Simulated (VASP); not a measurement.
# SrMn2As2 (P-3m1) in VASP: single point with PBEsol

Aim: the single point of SrMn2As2 with PBEsol.

Program: VASP 6.6.1. These are calculated values, not measurements. Logs are shortened: lines on timing, memory, paths and dates and some standing lists are left out, and cuts for length are marked.

## (1) The cell of the first run

Symmetry: P-3m1, No. 164, trigonal system. Conventional cell: a = 4.076 Å, b = 4.076 Å, c = 7.351 Å, α = 90.00°, β = 90.00°, γ = 120.00°. Within 4.2 Å of Sr (site symmetry -3m) lie 6 As at 3.16 Å and 6 Mn at 3.70 Å and 6 Sr at 4.08 Å. Mn (site symmetry 3m) has 4 As at 2.39 to 2.47 Å and 3 Mn at 2.87 Å within 3.2 Å. As (site symmetry 3m) has 4 Mn at 2.39 to 2.47 Å and 3 Sr at 3.16 Å within 3.2 Å.

## (2) Single point, PBEsol, collinear spin, ferromagnetic start

File INCAR:

```
SYSTEM = SrMn2As2
ALGO = Normal
EDIFF = 1E-6
ENCUT = 500
GGA = PS
GGA_COMPAT = .FALSE.
ISIF = 2
ISMEAR = 0
ISPIN = 2
LASPH = .TRUE.
LCHARG = .FALSE.
LMAXMIX = 4
LORBIT = 11
LREAL = .FALSE.
LWAVE = .FALSE.
MAGMOM = 0 2.48 2.48 0 0
NBANDS = 35
NELM = 200
PREC = Accurate
SIGMA = 0.1
```

File KPOINTS:

```
k-points
0
G
  12 12 6
  0 0 0
```

File POSCAR:

```
SrMn2As2
1.0
    4.0763099881      0.0000000000      0.0000000000
   -2.0381549941      3.5301880034      0.0000000000
    0.0000000000      0.0000000000      7.3514670000
Sr Mn As
1 2 2
Direct
    0.0000000000      0.0000000000      0.0000000000
    0.6666666667      0.3333333333      0.3880610367
    0.3333333333      0.6666666667      0.6119389633
    0.6666666667      0.3333333333      0.7132237020
    0.3333333333      0.6666666667      0.2867762980
```

Potentials or basis: VASP PAW PBE potentials, release 64 (Sr_sv, Mn_pv, As).

On the command line:

```console
$ cat potpaw_PBE.64/Sr_sv/POTCAR potpaw_PBE.64/Mn_pv/POTCAR potpaw_PBE.64/As/POTCAR > POTCAR
$ mpirun -np 1 vasp_std > vasp.out
```

OUTCAR:

```text
SYSTEM = SrMn2As2
   EDIFF = 1E-6
   ENCUT = 500
   GGA = PS
   ISIF = 2
   ISMEAR = 0
   ISPIN = 2
   LASPH = .TRUE.
   LORBIT = 11
   LREAL = .FALSE.
   NELM = 200
   PREC = Accurate

 ion  position               nearest neighbor table
   1  0.000  0.000  0.000-   4 3.16   5 3.16   4 3.16   5 3.16   4 3.16   5 3.16   2 3.70   3 3.70
                             3 3.70   2 3.70   2 3.70   3 3.70
   2  0.667  0.333  0.388-   4 2.39   5 2.47   5 2.47   5 2.47   3 2.87   3 2.87   3 2.87   1 3.70
                             1 3.70   1 3.70
   3  0.333  0.667  0.612-   5 2.39   4 2.47   4 2.47   4 2.47   2 2.87   2 2.87   2 2.87   1 3.70
                             1 3.70   1 3.70
   4  0.667  0.333  0.713-   2 2.39   3 2.47   3 2.47   3 2.47   1 3.16   1 3.16   1 3.16
   5  0.333  0.667  0.287-   3 2.39   2 2.47   2 2.47   2 2.47   1 3.16   1 3.16   1 3.16

  LATTYP: Found a hexagonal cell.
 ALAT       =     4.0763099881
 C/A-ratio  =     1.8034612239

  Lattice vectors:

 A1 = (   4.0763099881,   0.0000000000,   0.0000000000)
 A2 = (  -2.0381549941,   3.5301880034,   0.0000000000)
 A3 = (   0.0000000000,   0.0000000000,   7.3514670000)

Analysis of symmetry for initial positions (statically):
=====================================================================
 Subroutine PRICEL returns:
 Original cell was already a primitive cell.

 Routine SETGRP: Setting up the symmetry group for a
 hexagonal supercell.

 Subroutine GETGRP returns: Found 12 space group operations
 (whereof 12 operations were pure point group operations)
 out of a pool of 24 trial point group operations.

The static configuration has the point symmetry D_3d.

Analysis of symmetry for dynamics (positions and initial velocities):
=====================================================================
 Subroutine PRICEL returns:
 Original cell was already a primitive cell.

 Routine SETGRP: Setting up the symmetry group for a
 hexagonal supercell.

 Subroutine GETGRP returns: Found 12 space group operations
 (whereof 12 operations were pure point group operations)
 out of a pool of 24 trial point group operations.

The dynamic configuration has the point symmetry D_3d.

Analysis of structural, dynamic, and magnetic symmetry:
=====================================================================
 Subroutine PRICEL returns:
 Original cell was already a primitive cell.

 Routine SETGRP: Setting up the symmetry group for a
 hexagonal supercell.

 Subroutine GETGRP returns: Found 12 space group operations
 (whereof 12 operations were pure point group operations)
 out of a pool of 24 trial point group operations.

[... 138 lines left out ...]
 Gauss-broadening in eV      SIGMA  =   0.10
  energy-cutoff  :      500.00
  volume of cell :      105.79
 maximum number of plane-waves:      2721
 NGX is ok and might be reduce to    30
   NGX = 15   NGY = 15   NGZ = 27

 number of electron      46.0000038 magnetization       5.4694575

 Free energy of the ion-electron system (eV)
  ---------------------------------------------------
  ext. energy  EPLUGINS =         0.00000000
  ---------------------------------------------------
  free energy    TOTEN  =       -33.45798123 eV

  energy without entropy =      -33.43752279  energy(sigma->0) =      -33.44775201

 E-fermi :   4.8191     XC(G=0): -10.2977

 val. band max:        4.8105176153   @ k =   0.2500   0.1667   0.0000
 cond. band min:       4.8199495917   @ k =   0.5000   0.0000   0.3333
 fundamental gap:      0.0094319764
 Fermi energy:         4.8191356557

 spin component 1

 k-point     1 :       0.0000    0.0000    0.0000
  band No.  band energies     occupation
      1     -44.2521      1.00000
      2     -44.2521      1.00000
      3     -44.2152      1.00000
      4     -44.2152      1.00000
      5     -44.0771      1.00000
      6     -44.0434      1.00000
[... 901 lines left out ...]
     34       9.2886      0.00000
     35      10.1858      0.00000

 [... further k-points ...]

 spin component 2

 k-point     1 :       0.0000    0.0000    0.0000
  band No.  band energies     occupation
      1     -41.4725      1.00000
      2     -41.4345      1.00000
      3     -41.3198      1.00000
      4     -41.3198      1.00000
      5     -41.2774      1.00000
      6     -41.2774      1.00000
[... 901 lines left out ...]
     34       9.9259      0.00000
     35      10.5346      0.00000

 [... further k-points ...]

------------------------ aborting loop because EDIFF is reached ----------------------------------------

  FORCE on cell =-STRESS in cart. coord.  units (eV):
  Direction    XX          YY          ZZ          XY          YZ          ZX
  --------------------------------------------------------------------------------------
  -------------------------------------------------------------------------------------
  Total       -2.8278391     -2.8278391     -2.3932548      0.0000000      0.0000000      0.0000000
  in kB      -42.8278456    -42.8278456    -36.2460324      0.0000000      0.0000000      0.0000000
  external PRESSURE =     -40.6339079 kB  Pullay stress =       0.0000000 kB

 VOLUME and BASIS-vectors are now :
 -----------------------------------------------------------------------------
  energy-cutoff  :      500.00
  volume of cell :      105.79
      direct lattice vectors                 reciprocal lattice vectors
     4.076309988  0.000000000  0.000000000     0.245319910  0.141635516  0.000000000
    -2.038154994  3.530188003  0.000000000     0.000000000  0.283271032  0.000000000
     0.000000000  0.000000000  7.351467000     0.000000000  0.000000000  0.136027272

 POSITION                                       TOTAL-FORCE (eV/Angst)
 -----------------------------------------------------------------------------------
      0.00000      0.00000      0.00000        -0.000000      0.000000      0.000000
      2.03815      1.17673      2.85282         0.000000      0.000000     -0.011445
     -0.00000      2.35346      4.49865        -0.000000     -0.000000      0.011445
      2.03815      1.17673      5.24324         0.000000      0.000000      0.016505
     -0.00000      2.35346      2.10823         0.000000      0.000000     -0.016505
 -----------------------------------------------------------------------------------
    total drift:                                0.000000     -0.000000      0.000000

  FREE ENERGIE OF THE ION-ELECTRON SYSTEM (eV)
  ---------------------------------------------------
  free  energy   TOTEN  =       -33.4579812263 eV

  energy  without entropy=      -33.4375227870  energy(sigma->0) =      -33.44775201

 total charge

# of ion       s       p       d       tot
------------------------------------------
    1        2.011   5.747   0.250   8.008
    2        0.294   6.251   5.101  11.645
    3        0.294   6.251   5.101  11.645
    4        1.204   1.601   0.051   2.856
    5        1.204   1.601   0.051   2.856
--------------------------------------------------
tot          5.007  21.450  10.553  37.010

 magnetization (x)

# of ion       s       p       d       tot
------------------------------------------
    1       -0.002  -0.002   0.005   0.002
    2        0.026   0.024   2.663   2.713
    3        0.026   0.024   2.663   2.713
    4       -0.004  -0.113   0.010  -0.107
    5       -0.004  -0.113   0.010  -0.107
--------------------------------------------------
tot          0.044  -0.180   5.351   5.215
```

stdout:

```text
POSCAR found type information on POSCAR SrMnAs
 POSCAR found :  3 types and       5 ions
 scaLAPACK will be used
 -----------------------------------------------------------------------------
|                                                                             |
|                                                                             |
|     You enforced a specific xc type in the INCAR file but a different       |
|     I HOPE YOU KNOW WHAT YOU ARE DOING!                                     |
|                                                                             |
 -----------------------------------------------------------------------------

 LDA part: xc-table for (Slater+PW92), standard interpolation
 POSCAR, INCAR and KPOINTS ok, starting setup
 FFT: planning ... GRIDC
 FFT: planning ... GRID_SOFT
 FFT: planning ... GRID
 WAVECAR not read
 entering main loop
```

It took 7 min on 1 thread of Intel Xeon 6975P-C (Granite Rapids), shared host; peak memory 0.64 GiB.

Results:

```yaml
Free_energy: -33.4580 eV
Pressure: -4.1 GPa
Largest_force: 0.017 eV/Å
Net_moment: 5.47 μB per cell
Site_moments: Sr +0.00; Mn +2.71; As -0.11 μB
Valence_electrons_inside_the_program's_atomic_spheres: Sr 8.01; Mn 11.64; As 2.86
```

Forces on the atoms (eV/Å):
```
Sr   0.000  0.000  0.000
Mn   0.000  0.000 -0.011
Mn   0.000  0.000  0.011
As   0.000  0.000  0.017
As   0.000  0.000 -0.017
```

Stress tensor (GPa, compression positive):
```
-4.28  0.00  0.00
 0.00 -4.28  0.00
 0.00  0.00 -3.62
```

Caveat: the cell stands under tension; the PAW data sets were made with another functional, which shifts forces and pressure a little; the run started ferromagnetic, and an antiferromagnetic order may lie lower in energy.
